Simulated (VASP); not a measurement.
# LuP in VASP: further runs

LuP is run at these levels: PBEsol; tasks: single point.

All numbers are computed with VASP 6.6.1; they aren't measurements. Logs are shortened: lines on timing, memory, paths and dates and some standing lists are left out, and cuts for length are marked.

**1. The cell of the first run**

The structure is cubic, space group Fm-3m (No. 225). Conventional cell: a = 5.524 Å, b = 5.524 Å, c = 5.524 Å, α = 90.00°, β = 90.00°, γ = 90.00°. Lu (site symmetry m-3m) has 6 P at 2.76 Å within 3.6 Å. P (site symmetry m-3m) has 6 Lu at 2.76 Å within 3.6 Å.

**2. Single point, PBEsol**

Input file INCAR:

```
SYSTEM = LuP
  PREC = Accurate
  ENCUT = 520
  EDIFF = 1E-7
  ISMEAR = 1
  SIGMA = 0.1
  LREAL = .FALSE.
  LASPH = .TRUE.
  NELM = 100
  ALGO = Normal
  ISIF = 2
  LWAVE = .FALSE.
  LCHARG = .TRUE.
  GGA = PS
  LELF = .TRUE.
  LVHAR = .TRUE.
  NBANDS = 22
```

Input file KPOINTS:

```
Automatic mesh
0
G
  5 5 5
  0 0 0
```

Input file POSCAR:

```
LuP
1.0
    0.0000000000      2.7618570000      2.7618570000
    2.7618570000      0.0000000000      2.7618570000
    2.7618570000      2.7618570000      0.0000000000
Lu P
1 1
Direct
    0.0000000000      0.0000000000      0.0000000000
    0.5000000000      0.5000000000      0.5000000000
```

Potentials or basis: VASP PAW PBE potentials, release 64 (Lu, P).

On the command line:

```sh
cat potpaw_PBE.64/Lu/POTCAR potpaw_PBE.64/P/POTCAR > POTCAR
mpirun -np 1 vasp_std > vasp.out
```

OUTCAR:

```text
SYSTEM = LuP
   PREC = Accurate
   ENCUT = 520
   EDIFF = 1E-7
   ISMEAR = 1
   LREAL = .FALSE.
   LASPH = .TRUE.
   NELM = 100
   ISIF = 2
   GGA = PS

 ion  position               nearest neighbor table
   1  0.000  0.000  0.000-   2 2.76   2 2.76   2 2.76   2 2.76   2 2.76   2 2.76
   2  0.500  0.500  0.500-   1 2.76   1 2.76   1 2.76   1 2.76   1 2.76   1 2.76

  LATTYP: Found a face centered cubic cell.
 ALAT       =     5.5237140000

  Lattice vectors:

 A1 = (   0.0000000000,   2.7618570000,   2.7618570000)
 A2 = (   2.7618570000,   0.0000000000,   2.7618570000)
 A3 = (   2.7618570000,   2.7618570000,   0.0000000000)

Analysis of symmetry for initial positions (statically):
=====================================================================
 Subroutine PRICEL returns:
 Original cell was already a primitive cell.

 Routine SETGRP: Setting up the symmetry group for a
 face centered cubic supercell.

 Subroutine GETGRP returns: Found 48 space group operations
 (whereof 48 operations were pure point group operations)
 out of a pool of 48 trial point group operations.

The static configuration has the point symmetry O_h .

Analysis of symmetry for dynamics (positions and initial velocities):
=====================================================================
 Subroutine PRICEL returns:
 Original cell was already a primitive cell.

 Routine SETGRP: Setting up the symmetry group for a
 face centered cubic supercell.

 Subroutine GETGRP returns: Found 48 space group operations
 (whereof 48 operations were pure point group operations)
 out of a pool of 48 trial point group operations.

The dynamic configuration has the point symmetry O_h .

 Subroutine INISYM returns: Found 48 space group operations
 (whereof 48 operations are pure point group operations),
 and found     1 'primitive' translations

----------------------------------------------------------------------------------------

                                     Primitive cell

  volume of cell :      42.1341

  direct lattice vectors                    reciprocal lattice vectors
     0.000000000  2.761857000  2.761857000    -0.181037613  0.181037613  0.181037613
     2.761857000  0.000000000  2.761857000     0.181037613 -0.181037613  0.181037613
     2.761857000  2.761857000  0.000000000     0.181037613  0.181037613 -0.181037613

  length of vectors
     3.905855627  3.905855627  3.905855627     0.313566345  0.313566345  0.313566345

  position of ions in fractional coordinates (direct lattice)
     0.000000000  0.000000000  0.000000000
     0.500000000  0.500000000  0.500000000

  ion indices of the primitive-cell ions
   primitive index   ion index
                 1           1
                 2           2

----------------------------------------------------------------------------------------

 KPOINTS: Automatic mesh

Automatic generation of k-mesh.
 Grid dimensions read from file:
 generate k-points for:    5    5    5

 Generating k-lattice:

  Cartesian coordinates                     Fractional coordinates (reciprocal lattice)
    -0.036207523  0.036207523  0.036207523     0.200000000  0.000000000  0.000000000
     0.036207523 -0.036207523  0.036207523     0.000000000  0.200000000  0.000000000
     0.036207523  0.036207523 -0.036207523     0.000000000  0.000000000  0.200000000

  Length of vectors
     0.062713269  0.062713269  0.062713269

  Shift w.r.t. Gamma in fractional coordinates (k-lattice)
     0.000000000  0.000000000  0.000000000

 Subroutine IBZKPT returns following result:
 ===========================================

 Found     10 irreducible k-points:

 Following reciprocal coordinates:
            Coordinates               Weight
  0.000000  0.000000  0.000000      1.000000
  0.200000  0.000000  0.000000      8.000000
  0.400000  0.000000  0.000000      8.000000
  0.200000  0.200000  0.000000      6.000000
  0.400000  0.200000  0.000000     24.000000
 -0.400000  0.200000  0.000000     24.000000
 -0.200000  0.200000  0.000000     12.000000
  0.400000  0.400000  0.000000      6.000000
 -0.400000  0.400000  0.000000     12.000000
 -0.400000  0.400000  0.200000     24.000000
   k-points           NKPTS =     10   k-points in BZ     NKDIM =     10   number of bands    NBANDS=     22
   number of dos      NEDOS =    301   number of ions     NIONS =      2
   total plane-waves  NPLWV =  27000
   dimension x,y,z NGX =    30 NGY =   30 NGZ =   30
   dimension x,y,z NGXF=    60 NGYF=   60 NGZF=   60
   ions per type =               1   1
   NGX,Y,Z   is equivalent  to a cutoff of  12.77, 12.77, 12.77 a.u.
   NGXF,Y,Z  is equivalent  to a cutoff of  25.54, 25.54, 25.54 a.u.
 SYSTEM =  LuP
   PREC   = accura    normal or accurate (medium, high low for compatibility)
   ISTART =      0    job   : 0-new  1-cont  2-samecut
   ICHARG =      2    charge: 1-file 2-atom 10-const
   ISPIN  =      1    spin polarized calculation?
   LNONCOLLINEAR =      F non collinear calculations
   LSORBIT =      F    spin-orbit coupling
   LASPH  =      T    aspherical Exc in radial PAW
   ENCUT  =  520.0 eV  38.22 Ry    6.18 a.u.   7.26  7.26  7.26*2*pi/ulx,y,z
   NELM   =    100;   NELMIN=  2; NELMDL= -5     # of ELM steps
   EDIFF  = 0.1E-06   stopping-criterion for ELM
   LREAL  =      F    real-space projection
   EDIFFG = 0.1E-05   stopping-criterion for IOM
   NSW    =      0    number of steps for IOM
   IBRION =     -1    ionic relax: 0-MD 1-quasi-New 2-CG
   NFREE  =      0    steps in history (QN), initial steepest desc. (CG)
   ISIF   =      2    stress and relaxation
   ISYM   =      2    0-nonsym 1-usesym 2-fastsym
   POTIM  = 0.5000    time-step for ionic-motion
   TEBEG  =    0.0;   TEEND  =   0.0 temperature during run
   PSTRESS=    0.0 pullay stress
   NELECT =      30.0000    total number of electrons
   NUPDOWN=      -1.0000    fix difference up-down
   EMIN   =  10.00;   EMAX   =-10.00  energy-range for DOS
   EFERMI =   0.00;   METHOD = LEGACY
   ISMEAR =     1;   SIGMA  =   0.10  broadening in eV -4-tet -1-fermi 0-gaus
   EFERMI_NEDOS =   21; number of points for ismear=-14 and -15
   IALGO  =     38    algorithm
   IMIX   =      4    mixing-type and parameters
     AMIX     =   0.40;   BMIX     =  1.00
     AMIX_MAG =   1.60;   BMIX_MAG =  1.00
  volume/ion in A,a.u.               =      21.07       142.17
  Fermi-wavevector in a.u.,A,eV,Ry     =   1.461854  2.762504 29.075891  2.137018
  Thomas-Fermi vector in A             =   2.578137
   LORBIT       =      0    0 simple, 1 ext, 2 COOP (PROOUT), +10 PAW based schemes
   GGA     = PS    functional components
   LHFCALC =     F    Hartree Fock is set to
   AEXX    =    0.0000 exact exchange contribution
   IVDW    =     0    specifies the selected vdW correction
   LEPSILON=     F    determine dielectric tensor
   LRPA    =     F    only Hartree local field effects (RPA)
 non-spin polarized calculation
 Methfessel and Paxton  Order N= 1 SIGMA  =   0.10
  energy-cutoff  :      520.00
  volume of cell :       42.13
 maximum number of plane-waves:      1149
 NGX is ok and might be reduce to    30
   NGX = 15   NGY = 15   NGZ = 15

 number of electron      29.9999995 magnetization

 Free energy of the ion-electron system (eV)
  ---------------------------------------------------
  ext. energy  EPLUGINS =         0.00000000
  ---------------------------------------------------
  free energy    TOTEN  =       -13.87200049 eV

  energy without entropy =      -13.86995685  energy(sigma->0) =      -13.87131928

 E-fermi :   3.6129     XC(G=0): -11.0934

 val. band max:        3.5733459212   @ k =   0.2000   0.2000   0.0000
 cond. band min:       4.6279780048   @ k =   0.0000   0.0000   0.0000
 fundamental gap:      1.0546320836
 Fermi energy:         3.6128505597

 k-point     1 :       0.0000    0.0000    0.0000
  band No.  band energies     occupation
      1     -51.6453      2.00000
      2     -22.2676      2.00000
      3     -22.2676      2.00000
      4     -22.2676      2.00000
      5      -7.0464      2.00000
      6      -0.4777      2.00000
[... 14 lines left out ...]
     21       8.2829      0.00000
     22      12.7231      0.00000

 k-point     2 :       0.2000    0.0000    0.0000
  band No.  band energies     occupation
      1     -51.6435      2.00000
      2     -22.3329      2.00000
      3     -22.2747      2.00000
      4     -22.2747      2.00000
      5      -6.5033      2.00000
      6      -0.5006      2.00000
[... 14 lines left out ...]
     21      10.3759      0.00000
     22      14.0112      0.00000

 k-point     3 :       0.4000    0.0000    0.0000
  band No.  band energies     occupation
      1     -51.6404      2.00000
      2     -22.4357      2.00000
      3     -22.2861      2.00000
      4     -22.2861      2.00000
      5      -5.3138      2.00000
      6      -0.7329      2.00000
[... 14 lines left out ...]
     21      11.3913      0.00000
     22      13.2988      0.00000

 k-point     4 :       0.2000    0.2000    0.0000
  band No.  band energies     occupation
      1     -51.6428      2.00000
      2     -22.3275      2.00000
      3     -22.2895      2.00000
      4     -22.2895      2.00000
      5      -6.3944      2.00000
      6      -0.4744      2.00000
[... 14 lines left out ...]
     21      12.1052      0.00000
     22      14.8295      0.00000

 k-point     5 :       0.4000    0.2000    0.0000
  band No.  band energies     occupation
      1     -51.6401      2.00000
      2     -22.4005      2.00000
      3     -22.3091      2.00000
      4     -22.3032      2.00000
      5      -5.6034      2.00000
      6      -0.4966      2.00000
[... 14 lines left out ...]
     21      10.8748      0.00000
     22      13.5570      0.00000

 k-point     6 :      -0.4000    0.2000    0.0000
  band No.  band energies     occupation
      1     -51.6391      2.00000
      2     -22.4257      2.00000
      3     -22.3316      2.00000
      4     -22.2970      2.00000
      5      -5.1228      2.00000
      6      -0.5531      2.00000
[... 14 lines left out ...]
     21      11.3777      0.00000
     22      13.6237      0.00000

 k-point     7 :      -0.2000    0.2000    0.0000
  band No.  band energies     occupation
      1     -51.6412      2.00000
      2     -22.3801      2.00000
      3     -22.3150      2.00000
      4     -22.2794      2.00000
      5      -5.8078      2.00000
      6      -0.5171      2.00000
[... 14 lines left out ...]
     21      11.6983      0.00000
     22      14.2162      0.00000

 k-point     8 :       0.4000    0.4000    0.0000
  band No.  band energies     occupation
      1     -51.6388      2.00000
      2     -22.4116      2.00000
      3     -22.3248      2.00000
      4     -22.3248      2.00000
      5      -5.6129      2.00000
      6      -0.4521      2.00000
[... 14 lines left out ...]
     21      10.9243      0.00000
     22      15.3184      0.00000

 k-point     9 :      -0.4000    0.4000    0.0000
  band No.  band energies     occupation
      1     -51.6381      2.00000
      2     -22.4070      2.00000
      3     -22.3592      2.00000
      4     -22.3209      2.00000
      5      -5.3548      2.00000
      6      -0.4607      2.00000
[... 14 lines left out ...]
     21      11.3100      0.00000
     22      13.9689      0.00000

 k-point    10 :      -0.4000    0.4000    0.2000
  band No.  band energies     occupation
      1     -51.6385      2.00000
      2     -22.3990      2.00000
      3     -22.3563      2.00000
      4     -22.3197      2.00000
      5      -5.2698      2.00000
      6      -0.4643      2.00000
[... 14 lines left out ...]
     21      11.8292      0.00000
     22      13.9137      0.00000

------------------------ aborting loop because EDIFF is reached ----------------------------------------

  FORCE on cell =-STRESS in cart. coord.  units (eV):
  Direction    XX          YY          ZZ          XY          YZ          ZX
  --------------------------------------------------------------------------------------
  -------------------------------------------------------------------------------------
  Total       -0.8940281     -0.8940281     -0.8940281      0.0000000      0.0000000     -0.0000000
  in kB      -33.9960295    -33.9960295    -33.9960295      0.0000000      0.0000000     -0.0000000
  external PRESSURE =     -33.9960295 kB  Pullay stress =       0.0000000 kB

 VOLUME and BASIS-vectors are now :
 -----------------------------------------------------------------------------
  energy-cutoff  :      520.00
  volume of cell :       42.13
      direct lattice vectors                 reciprocal lattice vectors
     0.000000000  2.761857000  2.761857000    -0.181037613  0.181037613  0.181037613
     2.761857000  0.000000000  2.761857000     0.181037613 -0.181037613  0.181037613
     2.761857000  2.761857000  0.000000000     0.181037613  0.181037613 -0.181037613

 POSITION                                       TOTAL-FORCE (eV/Angst)
 -----------------------------------------------------------------------------------
      0.00000      0.00000      0.00000        -0.000000     -0.000000      0.000000
      2.76186      2.76186      2.76186         0.000000      0.000000      0.000000
 -----------------------------------------------------------------------------------
    total drift:                               -0.000000      0.000000      0.000000

  FREE ENERGIE OF THE ION-ELECTRON SYSTEM (eV)
  ---------------------------------------------------
  free  energy   TOTEN  =       -13.8720004941 eV

  energy  without entropy=      -13.8699568469  energy(sigma->0) =      -13.87131928
```

Run time: 24 s. Hardware: 1 thread of Intel Xeon 8259CL, shared host; peak memory 0.18 GiB.

Results:

| Quantity | Value |
| --- | --- |
| Free energy | -13.8720 eV |
| Pressure | -3.4 GPa |
| Band gap on the k mesh | zero (bands 15 and 16 overlap by 1.07 eV) |

Caveat: the k points lie up to 0.39 Å⁻¹ apart, too coarse for converged energies and pressures of a metal; the PAW data sets were made with another functional, which shifts forces and pressure a little; spin-orbit coupling is left out, which moves the levels of the heavy elements.

**3. Single point, PBEsol**

Input file INCAR:

```
PREC = Accurate
ENCUT = 520
EDIFF = 1E-6
ISMEAR = 1
SIGMA = 0.1
LREAL = F
LASPH = T
NELM = 60
ALGO = Normal
ISIF = 2
LWAVE = F
LCHARG = T
GGA = PS
LELF = T
LVHAR = T
NBANDS = 22
```

Input file KPOINTS:

```
Automatic mesh
0
Gamma
  5 5 5
```

POSCAR, as its differences from that of step 2:

```diff
@@ -9,2 +9,2 @@
     0.0000000000      0.0000000000      0.0000000000
-    0.5000000000      0.5000000000      0.5000000000
+    0.5000000000      0.5150000000      0.5000000000
```

Potentials or basis: VASP PAW PBE potentials, release 64 (Lu, P).

On the command line:

```sh
cat potpaw_PBE.64/Lu/POTCAR potpaw_PBE.64/P/POTCAR > POTCAR
mpirun -np 1 vasp_std > vasp.out
```

Run time: 43 s. Hardware: 1 thread of Intel Xeon 8259CL, shared host; peak memory 0.19 GiB.

The run converged. Its results:

```
Free energy            : -13.8636 eV
Pressure               : -3.1 GPa
Largest force          : 0.253 eV/Å
Band gap on the k mesh : zero (bands 15 and 16 overlap by 0.99 eV)
```

Forces in eV/Å, atoms in the order of the input:
```
Lu   0.179  0.000  0.179
P   -0.179  0.000 -0.179
```

Stress tensor (GPa, compression positive):
```
-3.03  0.00 -0.13
 0.00 -3.18  0.00
-0.13  0.00 -3.03
```

Levels at points of the mesh, in eV from the Fermi level:
| k point | band 12 | band 13 | band 14 | band 15 | band 16 | band 17 | band 18 | band 19 |
| --- | --- | --- | --- | --- | --- | --- | --- | --- |
| (0.00, 0.00, 0.00) | -4.02 | 0.94 | 0.95 | 0.96 | 1.94 | 1.99 | 2.00 | 2.82 |

Caveat: the k points lie up to 0.39 Å⁻¹ apart, too coarse for converged energies and pressures of a metal; the PAW data sets were made with another functional, which shifts forces and pressure a little; spin-orbit coupling is left out, which moves the levels of the heavy elements.

**4. Single point, PBEsol**

Input file INCAR:

```
SYSTEM = LuP
PREC     = Accurate       ! precision mode
ENCUT    = 520            ! plane-wave cutoff, eV
EDIFF    = 1E-6           ! SCF threshold, eV
ISMEAR   = 1              ! smearing method
SIGMA    = 0.1            ! smearing width, eV
LREAL    = .False.        ! projectors in reciprocal space
LASPH    = .True.         ! aspherical terms in the spheres
NELM     = 80             ! most SCF steps
ALGO     = Normal         ! electronic algorithm
ISIF     = 2              ! what is computed and relaxed
LWAVE    = .False.        ! write WAVECAR
LCHARG   = .False.        ! write CHGCAR
GGA      = PS             ! functional
NBANDS   = 22             ! bands
```

Input file KPOINTS:

```
regular mesh
0
Gamma
  5 5 5
  0 0 0
```

POSCAR, as its differences from that of step 3:

```diff
@@ -9,2 +9,2 @@
     0.0000000000      0.0000000000      0.0000000000
-    0.5000000000      0.5150000000      0.5000000000
+    0.5000000000      0.5300000000      0.5000000000
```

On the command line:

```sh
cat potpaw_PBE.64/Lu/POTCAR potpaw_PBE.64/P/POTCAR > POTCAR
mpirun -np 1 vasp_std > vasp.out
```

Run time: 48 s. Hardware: 1 thread of Intel Xeon 8259CL, shared host; peak memory 0.19 GiB.

The run converged. Its results:

| Property | Result |
| --- | --- |
| Free energy | -13.8403 eV |
| Pressure | -2.7 GPa |
| Largest force | 0.583 eV/Å |
| Band gap on the k mesh | zero (bands 15 and 16 overlap by 0.76 eV) |

Forces in eV/Å, atoms in the order of the input:
```
Lu   0.412  0.000  0.412
P   -0.412  0.000 -0.412
```

Stress tensor (GPa, compression positive):
```
-2.52  0.00 -0.44
 0.00 -3.12  0.00
-0.44  0.00 -2.52
```

Levels at points of the mesh, in eV from the Fermi level:
| k point | band 11 | band 12 | band 13 | band 14 | band 15 | band 16 | band 17 | band 18 | band 19 | band 20 |
| --- | --- | --- | --- | --- | --- | --- | --- | --- | --- | --- |
| (0.00, 0.00, 0.00) | -4.15 | -4.15 | 0.66 | 0.70 | 0.73 | 1.80 | 1.97 | 2.00 | 2.73 | 2.82 |

Caveat: the k points lie up to 0.39 Å⁻¹ apart, too coarse for converged energies and pressures of a metal; the PAW data sets were made with another functional, which shifts forces and pressure a little; spin-orbit coupling is left out, which moves the levels of the heavy elements.

**5. The runs side by side**

| cell | gap on the mesh (eV) | pressure (GPa) | largest force (eV/Å) |
| --- | --- | --- | --- |
| as given, atomic positions A | none | -3.4 | - |
| as given, atomic positions B | none | -3.1 | 0.25 |
| as given, atomic positions C | none | -2.7 | 0.58 |

Alike in all rows: task single point; level PBEsol; potentials or basis VASP PAW PBE potentials, release 64 (Lu, P); no spin polarisation; k mesh 5 × 5 × 5; cutoff (eV) 520; smearing methfessel-paxton 0.1 eV.

Caveats: all runs use coarse meshes; the PAW data sets were made with another functional, which shifts forces and pressure a little; spin-orbit coupling is left out, which moves the levels of the heavy elements.

Total energies depend on the potentials used, so only differences within one code and one set of settings carry meaning.
